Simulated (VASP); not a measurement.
Runs of VASP 6.6.1 on Y4BiO4. The cell holds a slab with vacuum, 9 atoms: a = 3.871 Å, b = 3.871 Å, c = 23.934 Å, α = 90.00°, β = 90.00°, γ = 90.00°. 

```csv
task,level,cell,k mesh,smearing,atoms held fixed (from 0),gap on the mesh (eV),largest force (eV/Å)
relaxation of the atoms,revPBE,atoms relaxed,5 × 5 × 1,fermi-dirac 0.05 eV,"[0, 4, 5, 1]",none,-
single point,PBE,"the (0 0 1) slab of Y2BiO2, cut from the database cell, not relaxed",7 × 7 × 1,fermi-dirac 0.05 eV,-,none,(a)
relaxation of the atoms,revPBE+D2,atoms relaxed,5 × 5 × 1,fermi-dirac 0.05 eV,"[0, 4, 5, 1]",none,-
relaxation of the atoms,revPBE+D3,atoms relaxed,5 × 5 × 1,fermi-dirac 0.05 eV,"[0, 4, 5, 1]",none,-
work function,PBE,"the (0 0 1) slab of Y2BiO2, cut from the database cell, not relaxed",7 × 7 × 1,gaussian 0.05 eV,-,none,1.14
```

Alike in all rows: potentials or basis VASP PAW PBE potentials, release 64 (Y_sv, O, Bi_d); no spin polarisation; cutoff (eV) 520.

Question: Estimate the missing entries.

Answer: (a) 1.12.

Caveats: spin-orbit coupling is left out, which moves the levels of the heavy elements; an odd number of electrons without spin polarisation forces a metal; a magnetic or distorted state may lie lower; the PAW data sets were made with another functional, which shifts forces and pressure a little (some runs); atom-pairwise D2, TS and ULG terms overbind metals (some runs).

A k mesh can miss the band edges, and the runs leave out spin-orbit coupling on Bi, Y.

A gap of «none» marks a metal or a gap under the smearing width.

Time and hardware: 5 timed runs behind this took 6.7 to 70 min of wall time each (median 16 min), on one MPI rank of AMD EPYC 7571 or Intel Xeon Platinum 8259CL (Skylake/Cascade Lake). Of these: PBE single point, 6.7 min; revPBE relaxation, 16 min; revPBE+D2 relaxation, 50 min; revPBE+D3 relaxation, 70 min. Launch command: `mpirun -np 1 vasp_std > vasp.out`. This isn't a like-for-like benchmark. The hosts were shared, so the times are rough.
